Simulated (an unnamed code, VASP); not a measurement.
# Cross-check of Te24Mo11W (Mo0.91W0.09Te2, orthorhombic Td) between VASP and the unnamed code, part 2 of 2

Wanted: the spread between two codes on one cell, functional and k mesh. The cell is invented: As first built, before any earlier steps moved the atoms or strained the cell (in the runner's words): 3x1x1 conventional cells of the Te2W type (36 atoms: 11 Mo, 24 Te, 1 W); Mo/W share their sites, the best of 600 random draws by like-pair counts in two shells; start lattice of Te2W; atoms moved at random by 0.02 A. It may not be a known or stable phase. Of the first pair: The structure shown is the start of the unnamed-code relaxation below; VASP solves that cell, so the two are compared at the walk's first step.

VASP 6.6.1 and the unnamed code.

So far: Set-up; the unnamed code: relaxation, PBEsol.

### Step 3. VASP: single point, PBEsol, start cell, pair 1

Level of this step: PBEsol, no spin polarisation; plane waves and PAW (Mo_sv, Te, W); invented cell (VASP).

The same cell, functional, mesh and smearing now go to VASP, with its own data sets.

Lines of VASP's logs that name or quote its potential files are left out.

Input file INCAR:

```
SYSTEM = Te24Mo11W
PREC = Accurate
ENCUT = 520
EDIFF = 1E-06
NELM = 120
ISMEAR = 1
SIGMA = 0.15
LREAL = Auto
ALGO = Normal
GGA = PS
NBANDS = 180
LASPH = .TRUE.
LORBIT = 11
LWAVE = .FALSE.
LCHARG = .FALSE.
ISIF = 2
ISYM = 0
GGA_COMPAT = .FALSE.
KPAR = 4
```

Input file POSCAR:

```
Te24Mo11W
1.0
   10.4012600000      0.0000000000     -0.0003400000
    0.0000000000      6.3075800000      0.0001300000
   -0.0004600000      0.0002800000     13.3558700000
Mo Te W
11 24 1
Direct
    0.9996583844      0.4595733833      0.0147111449
    0.1663798119      0.1011830517      0.9993091738
    0.0003970270      0.8985633563      0.4990901620
    0.3331237529      0.4595733834      0.0147091517
    0.5005582736      0.5400416470      0.5146725735
    0.4999836280      0.1013415884      0.9993700762
    0.3324144942      0.8985633562      0.4990911268
    0.6663910686      0.4597160688      0.0147101469
    0.8322488573      0.5400257930      0.5146735302
    0.8327894612      0.1013257345      0.9993710613
    0.6664028864      0.8983096832      0.4993167646
    0.1663754245      0.7096934119      0.9001034233
    0.9995696660      0.2906801038      0.3999666113
    0.9991582414      0.6439259686      0.6622822776
    0.1664004674      0.3557393860      0.1620119341
    0.1664108324      0.1496656633      0.6137703589
    0.9995858361      0.8510979238      0.1134204823
    0.9995896651      0.2016560062      0.8521731377
    0.1663992077      0.7985315671      0.3509208136
    0.4998254137      0.7098202401      0.9001792967
    0.3332273193      0.2906801036      0.3999721103
    0.3336811744      0.6439418223      0.6622877985
    0.4997831564      0.3559137767      0.1620728307
    0.4997935072      0.1483339438      0.6135093144
    0.3331954176      0.8511137782      0.1134110052
    0.3331511758      0.2016560063      0.8521711469
    0.4997531041      0.7980876039      0.3521123045
    0.8329292880      0.7098360936      0.9001877764
    0.6663888780      0.2899032611      0.3999581371
    0.6664197071      0.6441637784      0.6622663175
    0.8330216292      0.3558979230      0.1620663394
    0.8330319802      0.1483339438      0.6135103103
    0.6663858328      0.8511454727      0.1137114933
    0.6663704131      0.2018145530      0.8520074192
    0.8330300341      0.7981034578      0.3521133012
    0.1664160603      0.5420551012      0.5145891742
```

Input file KPOINTS:

```
Points of the shifted mesh
16
Reciprocal
 0.2500000000  0.1250000000  0.2500000000 1
 0.2500000000  0.1250000000  0.7500000000 1
 0.2500000000  0.3750000000  0.2500000000 1
 0.2500000000  0.3750000000  0.7500000000 1
 0.2500000000  0.6250000000  0.2500000000 1
 0.2500000000  0.6250000000  0.7500000000 1
 0.2500000000  0.8750000000  0.2500000000 1
 0.2500000000  0.8750000000  0.7500000000 1
 0.7500000000  0.1250000000  0.2500000000 1
 0.7500000000  0.1250000000  0.7500000000 1
 0.7500000000  0.3750000000  0.2500000000 1
 0.7500000000  0.3750000000  0.7500000000 1
 0.7500000000  0.6250000000  0.2500000000 1
 0.7500000000  0.6250000000  0.7500000000 1
 0.7500000000  0.8750000000  0.2500000000 1
 0.7500000000  0.8750000000  0.7500000000 1
```

Potentials, in the order of the species: Mo_sv, Te and W (PBE family, release 64).

Started as:

```bash
$ mpirun -np 4 vasp_std
```

Numbers of over 12 decimals in the logs are rounded to 6 here.

Output:

```text
[banner, memory and clock lines left out]
running    4 mpi-ranks, on    1 nodes
[...]
|                                                                             |
|               ----> ADVICE to this user running VASP <----                  |
|                                                                             |
|     You enforced a specific xc type in the INCAR file but a different       |
|     [... a line on the potential file left out ...]
|     I HOPE YOU KNOW WHAT YOU ARE DOING!                                     |
|                                                                             |

 LDA part: xc-table for (Slater+PW92), standard interpolation
 POSCAR, INCAR and KPOINTS ok, starting setup
[...]
entering main loop
       N       E                     dE             d eps       ncg     rms          rms(c)
DAV:   1     0.248956170605E+04    0.24896E+04   -0.15396E+05  6960   0.152E+03
DAV:   2    -0.286758722575E+02   -0.25182E+04   -0.24438E+04  7060   0.347E+02
DAV:   3    -0.235697678915E+03   -0.20702E+03   -0.19928E+03  7184   0.866E+01
DAV:   4    -0.245122512540E+03   -0.94248E+01   -0.92688E+01  7008   0.171E+01
[...]
DAV:  20    -0.237194285416E+03    0.67506E-05   -0.17075E-05  7192   0.159E-02    0.251E-02
DAV:  21    -0.237194283091E+03    0.23255E-05   -0.78920E-06  6128   0.719E-03    0.191E-02
DAV:  22    -0.237194283111E+03   -0.20758E-07   -0.74096E-07  3456   0.296E-03
   1 F= -.23719428E+03 E0= -.23720950E+03  d E =0.456382E-01
```

Hardware: 4 MPI ranks of AMD EPYC 7R43 (Zen 3), shared host.

Parts of OUTCAR (step 3):

```text
  Total       -3.0527486     -2.4637894     -2.8921086      0.0007030      0.0100157      0.0108932
  in kB       -5.5818829     -4.5049842     -5.2881561      0.0012855      0.0183134      0.0199180
  external PRESSURE =      -5.1250077 kB  Pullay stress =       0.0000000 kB

 POSITION                                       TOTAL-FORCE (eV/Angst)
 -----------------------------------------------------------------------------------
     10.39770      2.89880      0.19620        -0.000693     -0.052902      0.007284
      1.73010      0.63850     13.34660         0.000456      0.054487     -0.006520
      0.00390      5.66790      6.66590         0.022221     -0.078635     -0.006261
      3.46490      2.89880      0.19640        -0.000912     -0.052899      0.009314
      5.20620      3.40650      6.87380        -0.002860      0.054306      0.005040
      5.20000      0.63950     13.34730         0.002005      0.055714     -0.010425
      3.45730      5.66790      6.66580        -0.023002     -0.077319     -0.006433
      6.93130      2.89970      0.19630         0.000401     -0.053511      0.007171
      8.65620      3.40640      6.87370         0.003269      0.056051      0.003833
      8.66160      0.63940     13.34720        -0.002474      0.056003     -0.010441
      6.93120      5.66630      6.66870        -0.000157     -0.055128     -0.007144
      1.73010      4.47670     12.02170        -0.002981     -0.019610      0.165938
     10.39660      1.83360      5.34160         0.020919      0.030830      0.186880
     10.39220      4.06180      8.84510         0.028412     -0.010645     -0.274284
[...]
-----------------------------------------------------------------------------------
    total drift:                               -0.000505     -0.003901      0.039440

  FREE ENERGIE OF THE ION-ELECTRON SYSTEM (eV)
  ---------------------------------------------------
  free  energy   TOTEN  =      -237.1942831113 eV

  energy  without entropy=     -237.2399213242  energy(sigma->0) =     -237.20949585

[... 2 further parts left out ...]
[key lines of the parts left out:]
E-fermi :   8.6834
```

This run has no spin polarisation, so a moment on Mo and W, if there is one, isn't seen. Methfessel-Paxton smearing is not meant for a cell with a gap.

### Step 4. Side by side

Known differences besides the potentials themselves: the data sets hold 552 valence electrons in the unnamed code (on its default PAW (the set named soft_2) files) and 304 in VASP; the cutoff is 420 eV in the unnamed code and 520 eV in VASP (PREC = Accurate, projectors in real space); the unnamed code makes its cores anew for this functional, VASP keeps those of its PBE data sets. Total energies have different zeros and are not compared.

Forces on 9 of the 36 atoms, those with the largest forces and the largest differences (eV/Å; atoms numbered as in POSCAR):

```tsv
atom	unnamed code x, y, z	VASP x, y, z
Te14	0.007, -0.002, -0.276	0.028, -0.011, -0.274
Te15	0.000, -0.001, -0.268	0.000, 0.000, -0.236
Te19	-0.001, -0.022, 0.276	0.003, -0.034, 0.279
Te22	-0.007, -0.002, -0.277	-0.026, -0.010, -0.271
Te27	-0.003, -0.021, 0.270	-0.002, -0.016, 0.244
Te30	0.000, 0.004, -0.266	-0.002, 0.003, -0.234
Te31	-0.001, -0.002, -0.269	-0.001, -0.002, -0.237
Te34	0.001, 0.017, 0.270	0.002, 0.011, 0.243
Te35	0.003, -0.022, 0.270	0.001, -0.017, 0.241
```

The forces differ by 12 meV/Å r.m.s., which is 11.9 % of the r.m.s. force of 0.104 eV/Å (both taken over all components).

### Step 5. The unnamed code: relaxation, PBEsol

This run makes the geometry at which the two programs are then compared. The cell compared in this pair holds 897.60 Å³, against 876.24 Å³ for the pair before.

The structure compared here is the end of the unnamed-code relaxation.

This is the run of step 2 again, met here at its other cell.

### Step 6. VASP: single point, PBEsol, relaxed cell, pair 2

The same cell, functional, mesh and smearing now go to VASP, with its own data sets.

INCAR: that of step 3 with these lines changed.

```diff
@@ -2,3 +2,3 @@
 PREC = Accurate
-ENCUT = 520
+ENCUT = 600
 EDIFF = 1E-06
```

Input file POSCAR:

```
Te24Mo11W
1.0
   10.3268460000      0.0000220000     -0.0003430000
    0.0000140000      6.2958970000      0.0002100000
   -0.0004460000      0.0004400000     13.8056470000
Mo Te W
11 24 1
Direct
    0.9997000000      0.4551500000      0.0145700000
    0.1663900000      0.0971200000      0.9996100000
    0.0003700000      0.9026900000      0.4992400000
    0.3330800000      0.4551500000      0.0145700000
    0.5003600000      0.5445800000      0.5143800000
    0.4998600000      0.0972100000      0.9996100000
    0.3324500000      0.9027000000      0.4992500000
    0.6664000000      0.4552000000      0.0145600000
    0.8323800000      0.5445900000      0.5143800000
    0.8329300000      0.0972100000      0.9996100000
    0.6663800000      0.9025600000      0.4993800000
    0.1663800000      0.7056900000      0.9034300000
    0.9995400000      0.2947300000      0.4031800000
    0.9992200000      0.6482100000      0.6566300000
    0.1664000000      0.3513800000      0.1565300000
    0.1664100000      0.1542600000      0.6106000000
    0.9996500000      0.8464100000      0.1104000000
    0.9996500000      0.1991900000      0.8577200000
    0.1664000000      0.8009100000      0.3564700000
    0.4997800000      0.7057300000      0.9034600000
    0.3332400000      0.2946900000      0.4031500000
    0.3336100000      0.6482700000      0.6566600000
    0.4997700000      0.3514400000      0.1565400000
    0.4997500000      0.1531500000      0.6102800000
    0.3331600000      0.8464100000      0.1104000000
    0.3331100000      0.1991900000      0.8577200000
    0.4996600000      0.8005100000      0.3575200000
    0.8329900000      0.7057300000      0.9034600000
    0.6663800000      0.2942000000      0.4031500000
    0.6663900000      0.6487800000      0.6565000000
    0.8330400000      0.3514400000      0.1565500000
    0.8330700000      0.1531200000      0.6102600000
    0.6664000000      0.8464300000      0.1105500000
    0.6663800000      0.1992900000      0.8576300000
    0.8331100000      0.8005300000      0.3575300000
    0.1664400000      0.5462100000      0.5143100000
```

KPOINTS is that of step 3.

Started as:

```bash
$ mpirun -np 4 vasp_std
```

Output:

```text
[banner, memory and clock lines left out]
running    4 mpi-ranks, on    1 nodes
[...]
[... a notice as in an earlier step ...]

 LDA part: xc-table for (Slater+PW92), standard interpolation
 POSCAR, INCAR and KPOINTS ok, starting setup
[...]
entering main loop
       N       E                     dE             d eps       ncg     rms          rms(c)
DAV:   1     0.272682948590E+04    0.27268E+04   -0.16441E+05  6752   0.169E+03
DAV:   2    -0.187827190466E+02   -0.27456E+04   -0.26695E+04  6896   0.369E+02
DAV:   3    -0.235380891251E+03   -0.21660E+03   -0.20810E+03  7136   0.913E+01
DAV:   4    -0.245289967987E+03   -0.99091E+01   -0.97178E+01  6968   0.177E+01
[...]
DAV:  23    -0.237301797395E+03    0.16086E-05   -0.11664E-06  3488   0.258E-03    0.288E-02
DAV:  24    -0.237301794472E+03    0.29238E-05   -0.95689E-06  6200   0.599E-03    0.999E-03
DAV:  25    -0.237301794372E+03    0.99757E-07   -0.48838E-07  3456   0.198E-03
   1 F= -.23730179E+03 E0= -.23730878E+03  d E =0.209540E-01
```

Parts of OUTCAR (step 6):

```text
  Total        0.0953207      0.5138384      0.4268495     -0.0017926      0.0230555      0.0194811
  in kB        0.1701437      0.9171810      0.7619094     -0.0031997      0.0411532      0.0347729
  external PRESSURE =       0.6164114 kB  Pullay stress =       0.0000000 kB

 POSITION                                       TOTAL-FORCE (eV/Angst)
 -----------------------------------------------------------------------------------
     10.32375      2.86561      0.20090         0.001636      0.008414      0.007037
      1.71784      0.61190     13.80023         0.002203     -0.008330     -0.005068
      0.00361      5.68346      6.89252         0.015302     -0.007538      0.001075
      3.43967      2.86559      0.20113         0.003111      0.008568      0.006564
      5.16692      3.42886      7.10129        -0.008436     -0.009329      0.004232
      5.16153      0.61247     13.80011         0.001146     -0.009376     -0.002343
      3.43295      5.68353      6.89254        -0.011924     -0.007077     -0.000464
      6.88181      2.86591      0.20088         0.002095      0.009292      0.006717
      8.59564      3.42893      7.10118         0.014710     -0.009871      0.003948
      8.60110      0.61248     13.80000         0.001998     -0.009004     -0.001446
      6.88139      5.68266      6.89422         0.001945      0.009569     -0.009061
      1.71779      4.44335     12.47253        -0.005397     -0.006879     -0.030578
     10.32192      1.85579      5.56588         0.019265      0.019034     -0.008383
     10.31851      4.08137      9.06500         0.008200     -0.007307     -0.002361
[...]
-----------------------------------------------------------------------------------
    total drift:                               -0.071627     -0.010702     -0.035961

  FREE ENERGIE OF THE ION-ELECTRON SYSTEM (eV)
  ---------------------------------------------------
  free  energy   TOTEN  =      -237.3017943718 eV

  energy  without entropy=     -237.3227484050  energy(sigma->0) =     -237.30877905

[... 2 further parts left out ...]
[key lines of the parts left out:]
E-fermi :   8.3010
```

The run ends at a pressure of 0.06 GPa, with forces up to 0.036 eV/Å.

### Step 7. Comparison

What differs besides the data sets and the points named for the pairs above, as far as they apply: the data sets hold 552 valence electrons in the unnamed code (on its default PAW (the set named soft_2) files) and 304 in VASP; the cutoff is 420 eV in the unnamed code and 600 eV in VASP (PREC = Accurate, projectors in real space); the unnamed code's pressure holds a Pulay correction, VASP's none. Total energies have different zeros and are not compared.

Compared:

```tsv
quantity	unnamed code	VASP	difference
pressure (GPa)	0.00	0.06	-0.06
```

The largest component of a force difference here is 30 meV/Å.

### Step 8. What came out

```
r.m.s. force difference (single point, PBEsol, start cell, pair 1)   : 12 meV/Å
difference in pressure (single point, PBEsol, relaxed cell, pair 2)  : -0.061 GPa
r.m.s. force difference (single point, PBEsol, relaxed cell, pair 2) : 12 meV/Å
```

The r.m.s. force difference is 12 meV/Å (single point, PBEsol, start cell, pair 1), at about the 12 meV/Å picked in this series as the mark of a large difference. The data sets hold unlike numbers of valence electrons (552 in the unnamed code and 304 in VASP), so part of the differences may come from the potentials. What causes the difference of the single point, PBEsol, start cell, pair 1 pair stays open here. How closely two codes agree says nothing of how well the functional describes the real material.

[Lines on the potential files, build, host, timing and source positions are cut from VASP's logs without a mark.]

[Logs are printed without paths, hosts, clocks, repeated set-up lines and the standing remarks that a program may print on its own settings, such as how far it seeks lower states.]

[Hosts, paths, dates, database ids (printed as entryN), source tags and the programs' standing remarks are cut or masked in the printed files.]

[VASP runs that did not converge can be left out without a line of their own.]
